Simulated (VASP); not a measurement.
# DyAs (Fm-3m) in VASP: notebook

One crystal, DyAs, is run at these levels: PBEsol; tasks: single point.

Program: VASP 6.6.1. These are calculated values, not measurements. Logs are shortened: lines on timing, memory, paths and dates and some standing lists are left out, and cuts for length are marked.

## (1) Starting point

The structure is cubic, space group Fm-3m (No. 225). The conventional cell has a = 5.780 Å, b = 5.780 Å, c = 5.780 Å, α = 90.00°, β = 90.00°, γ = 90.00°. Dy (site symmetry m-3m) is surrounded by 6 As at 2.89 Å. As (site symmetry m-3m) has 6 Dy at 2.89 Å as nearest neighbours.

## (2) Single point, PBEsol, collinear spin, ferromagnetic start

INCAR

```
SYSTEM = DyAs
ADDGRID  = .FALSE.      
ALGO     = Normal         ! electronic algorithm
EDIFF    = 1E-6           ! SCF threshold, eV
ENCUT    = 220            ! plane-wave cutoff, eV
GGA      = PS             ! functional
ISIF     = 2              ! what is computed and relaxed
ISMEAR   = 1              ! smearing method
ISPIN    = 2              ! spin polarisation
LASPH    = .TRUE.         ! aspherical terms in the spheres
LCHARG   = .FALSE.        ! write CHGCAR
LMAXMIX  = 6              ! l up to which the mixer works
LORBIT   = 11             ! projections on sites
LREAL    = .FALSE.        ! projectors in reciprocal space
LWAVE    = .FALSE.        ! write WAVECAR
MAGMOM   = 5 0            ! initial moments
NBANDS   = 24             ! bands
NELM     = 100            ! most SCF steps
PREC     = Accurate       ! precision mode
SIGMA    = 0.15           ! smearing width, eV
```

KPOINTS

```
k-points
0
G
  12 12 12
  0 0 0
```

POSCAR

```
DyAs
1.0
    0.0000000000      2.8900000000      2.8900000000
    2.8900000000      0.0000000000      2.8900000000
    2.8900000000      2.8900000000      0.0000000000
Dy As
1 1
Direct
    0.0000000000      0.0000000000      0.0000000000
    0.5000000000      0.5000000000      0.5000000000
```

Potentials or basis: VASP PAW PBE potentials, release 64 (Dy, As).

Launch:

```sh
$ cat potpaw_PBE.64/Dy/POTCAR potpaw_PBE.64/As/POTCAR > POTCAR
$ mpirun -np 1 vasp_std > vasp.out
```

OUTCAR:

```text
SYSTEM = DyAs
   EDIFF = 1E-6
   ENCUT = 220
   GGA = PS
   ISIF = 2
   ISMEAR = 1
   ISPIN = 2
   LASPH = .TRUE.
   LORBIT = 11
   LREAL = .FALSE.
   NELM = 100
   PREC = Accurate

 Found     72 irreducible k-points:

 Following reciprocal coordinates:
            Coordinates               Weight
  0.000000  0.000000  0.000000      1.000000
  0.083333  0.000000  0.000000      8.000000
  0.166667  0.000000  0.000000      8.000000
  0.250000  0.000000  0.000000      8.000000
  0.333333  0.000000  0.000000      8.000000
  0.416667  0.000000  0.000000      8.000000
   k-points           NKPTS =     72   k-points in BZ     NKDIM =     72   number of bands    NBANDS=     24
   number of dos      NEDOS =    301   number of ions     NIONS =      2
   total plane-waves  NPLWV =   8000
   dimension x,y,z NGX =    20 NGY =   20 NGZ =   20
   dimension x,y,z NGXF=    40 NGYF=   40 NGZF=   40
   ions per type =               1   1
   NGX,Y,Z   is equivalent  to a cutoff of   8.14,  8.14,  8.14 a.u.
   NGXF,Y,Z  is equivalent  to a cutoff of  16.27, 16.27, 16.27 a.u.
 SYSTEM =  DyAs
   PREC   = accura    normal or accurate (medium, high low for compatibility)
   ISTART =      0    job   : 0-new  1-cont  2-samecut
   ICHARG =      2    charge: 1-file 2-atom 10-const
   ISPIN  =      2    spin polarized calculation?
   LNONCOLLINEAR =      F non collinear calculations
   LSORBIT =      F    spin-orbit coupling
   LASPH  =      T    aspherical Exc in radial PAW
   ENCUT  =  220.0 eV  16.17 Ry    4.02 a.u.   4.94  4.94  4.94*2*pi/ulx,y,z
   NELM   =    100;   NELMIN=  2; NELMDL= -5     # of ELM steps
   EDIFF  = 0.1E-05   stopping-criterion for ELM
   LREAL  =      F    real-space projection
   EDIFFG = 0.1E-04   stopping-criterion for IOM
   NSW    =      0    number of steps for IOM
   IBRION =     -1    ionic relax: 0-MD 1-quasi-New 2-CG
   NFREE  =      0    steps in history (QN), initial steepest desc. (CG)
   ISIF   =      2    stress and relaxation
   ISYM   =      2    0-nonsym 1-usesym 2-fastsym
   POTIM  = 0.5000    time-step for ionic-motion
   TEBEG  =    0.0;   TEEND  =   0.0 temperature during run
   PSTRESS=    0.0 pullay stress
   NELECT =      25.0000    total number of electrons
   NUPDOWN=      -1.0000    fix difference up-down
   EMIN   =  10.00;   EMAX   =-10.00  energy-range for DOS
   EFERMI =   0.00;   METHOD = LEGACY
   ISMEAR =     1;   SIGMA  =   0.15  broadening in eV -4-tet -1-fermi 0-gaus
   EFERMI_NEDOS =   21; number of points for ismear=-14 and -15
   IALGO  =     38    algorithm
   IMIX   =      4    mixing-type and parameters
     AMIX     =   0.40;   BMIX     =  1.00
     AMIX_MAG =   1.60;   BMIX_MAG =  1.00
  volume/ion in A,a.u.               =      24.14       162.89
  Fermi-wavevector in a.u.,A,eV,Ry     =   1.314661  2.484348 23.515392  1.728333
  Thomas-Fermi vector in A             =   2.444898
   LORBIT       =     11    0 simple, 1 ext, 2 COOP (PROOUT), +10 PAW based schemes
   GGA     = PS    functional components
   LHFCALC =     F    Hartree Fock is set to
   AEXX    =    0.0000 exact exchange contribution
   IVDW    =     0    specifies the selected vdW correction
   LEPSILON=     F    determine dielectric tensor
   LRPA    =     F    only Hartree local field effects (RPA)
 spin polarized calculation
 Methfessel and Paxton  Order N= 1 SIGMA  =   0.15
  energy-cutoff  :      220.00
  volume of cell :       48.28
 maximum number of plane-waves:       368
   NGX =  9   NGY =  9   NGZ =  9

 number of electron      24.9999917 magnetization       4.9281981

 Free energy of the ion-electron system (eV)
  ---------------------------------------------------
  ext. energy  EPLUGINS =         0.00000000
  ---------------------------------------------------
  free energy    TOTEN  =       -15.38756899 eV

  energy without entropy =      -15.31175512  energy(sigma->0) =      -15.36229770

 E-fermi :   3.4090     XC(G=0): -10.6115

 val. band max:        3.4084944481   @ k =   0.5000   0.1667   0.0833
 cond. band min:       3.4102165656   @ k =   0.5000   0.4167   0.0833
 fundamental gap:      0.0017221175
 Fermi energy:         3.4089847955

 spin component 1

 k-point     1 :       0.0000    0.0000    0.0000
  band No.  band energies     occupation
      1     -43.7060      1.00000
      2     -19.2125      1.00000
      3     -19.2125      1.00000
      4     -19.2125      1.00000
      5      -7.5211      1.00000
      6      -0.3792      1.00000
[... 16 lines left out ...]
     23      18.3065      0.00000
     24      18.3065      0.00000
[... 112 lines left out ...]
      2     -19.4601      1.00000
      3     -19.2368      1.00000
      4     -19.2368      1.00000
      5      -6.0900      1.00000
      6      -0.7491      1.00000
[... 16 lines left out ...]
     23      12.4882      0.00000
     24      14.5396      0.00000

 [... further k-points ...]

 spin component 2

 k-point     1 :       0.0000    0.0000    0.0000
  band No.  band energies     occupation
      1     -41.6002      1.00000
      2     -17.7219      1.00000
      3     -17.7219      1.00000
      4     -17.7219      1.00000
      5      -7.4367      1.00000
      6       2.8385      1.00000
[... 16 lines left out ...]
     23      18.8253      0.00000
     24      18.8254      0.00000
[... 112 lines left out ...]
      2     -18.0206      1.00000
      3     -17.7473      1.00000
      4     -17.7473      1.00000
      5      -5.9556      1.00000
      6      -0.5292      1.00000
[... 16 lines left out ...]
     23      12.9633      0.00000
     24      14.8381      0.00000

 [... further k-points ...]

------------------------ aborting loop because EDIFF is reached ----------------------------------------

  FORCE on cell =-STRESS in cart. coord.  units (eV):
  Direction    XX          YY          ZZ          XY          YZ          ZX
  --------------------------------------------------------------------------------------
  -------------------------------------------------------------------------------------
  Total       -5.2119707     -5.2119707     -5.2119707      0.0000000      0.0000000      0.0000000
  in kB     -172.9772630   -172.9772630   -172.9772630      0.0000000      0.0000000      0.0000000
  external PRESSURE =    -172.9772630 kB  Pullay stress =       0.0000000 kB

 VOLUME and BASIS-vectors are now :
 -----------------------------------------------------------------------------
  energy-cutoff  :      220.00
  volume of cell :       48.28
      direct lattice vectors                 reciprocal lattice vectors
     0.000000000  2.890000000  2.890000000    -0.173010381  0.173010381  0.173010381
     2.890000000  0.000000000  2.890000000     0.173010381 -0.173010381  0.173010381
     2.890000000  2.890000000  0.000000000     0.173010381  0.173010381 -0.173010381

 POSITION                                       TOTAL-FORCE (eV/Angst)
 -----------------------------------------------------------------------------------
      0.00000      0.00000      0.00000        -0.000000      0.000000     -0.000000
      2.89000      2.89000      2.89000         0.000000     -0.000000      0.000000
 -----------------------------------------------------------------------------------
    total drift:                                0.000000     -0.000000     -0.000000

  FREE ENERGIE OF THE ION-ELECTRON SYSTEM (eV)
  ---------------------------------------------------
  free  energy   TOTEN  =       -15.3875689888 eV

  energy  without entropy=      -15.3117551192  energy(sigma->0) =      -15.36229770

 total charge

# of ion       s       p       d       f       tot
--------------------------------------------------
    1        2.090   6.097   0.614   9.162  17.963
    2        1.214   1.645   0.016   0.000   2.876
--------------------------------------------------
tot          3.304   7.742   0.630   9.162  20.839

 magnetization (x)

# of ion       s       p       d       f       tot
--------------------------------------------------
    1        0.005  -0.046   0.061   4.771   4.792
    2       -0.002   0.022   0.001   0.000   0.022
--------------------------------------------------
tot          0.003  -0.023   0.062   4.771   4.813
```

OSZICAR:

```text
N       E                     dE             d eps       ncg     rms          rms(c)
DAV:   1     0.901254732788E+02    0.90125E+02   -0.59819E+03  7760   0.784E+02
DAV:   2    -0.745868313784E+01   -0.97584E+02   -0.89544E+02  8072   0.166E+02
[... 25 lines left out ...]
DAV:  28    -0.153875025150E+02    0.31535E-03   -0.16430E-04  7080   0.659E-02    0.555E-01
DAV:  29    -0.153872778862E+02    0.22463E-03   -0.41987E-04  9400   0.644E-02    0.246E-01
DAV:  30    -0.153874531022E+02   -0.17522E-03   -0.19260E-04  7288   0.334E-02    0.566E-02
DAV:  31    -0.153875592388E+02   -0.10614E-03   -0.92861E-06  6928   0.202E-02    0.379E-02
DAV:  32    -0.153875684653E+02   -0.92265E-05   -0.24394E-06  5000   0.124E-02    0.311E-02
DAV:  33    -0.153875689888E+02   -0.52342E-06   -0.50066E-06  3544   0.658E-03
   1 F= -.15387569E+02 E0= -.15362298E+02  d E =-.758139E-01  mag=     4.9283
```

stdout:

```text
POSCAR found type information on POSCAR DyAs
 POSCAR found :  2 types and       2 ions
 scaLAPACK will be used
 -----------------------------------------------------------------------------
|                                                                             |
|                                                                             |
|     You enforced a specific xc type in the INCAR file but a different       |
|     I HOPE YOU KNOW WHAT YOU ARE DOING!                                     |
|                                                                             |
 -----------------------------------------------------------------------------

 LDA part: xc-table for (Slater+PW92), standard interpolation
 POSCAR, INCAR and KPOINTS ok, starting setup
 FFT: planning ... GRIDC
 FFT: planning ... GRID_SOFT
 FFT: planning ... GRID
 WAVECAR not read
 entering main loop
```

Wall time 59 s (1 thread of Intel Xeon 6975P-C (Granite Rapids), shared host); peak memory 0.17 GiB.

The run converged, but a check on its numbers failed (symmetry, net force, bounds or a known fault of this set-up), so they aren't taken as properties of the crystal.

Caveat: the cutoff lies under the usual one of these potentials, so the numbers hold a large basis-set error; the magnetic or orbital state may not be the lowest; the PAW data sets were made with another functional, which shifts forces and pressure a little; spin-orbit coupling is left out, which moves the levels of the heavy elements; without U or exact exchange the f levels are misplaced, which can shift volumes.

[end of part 1 of 2]
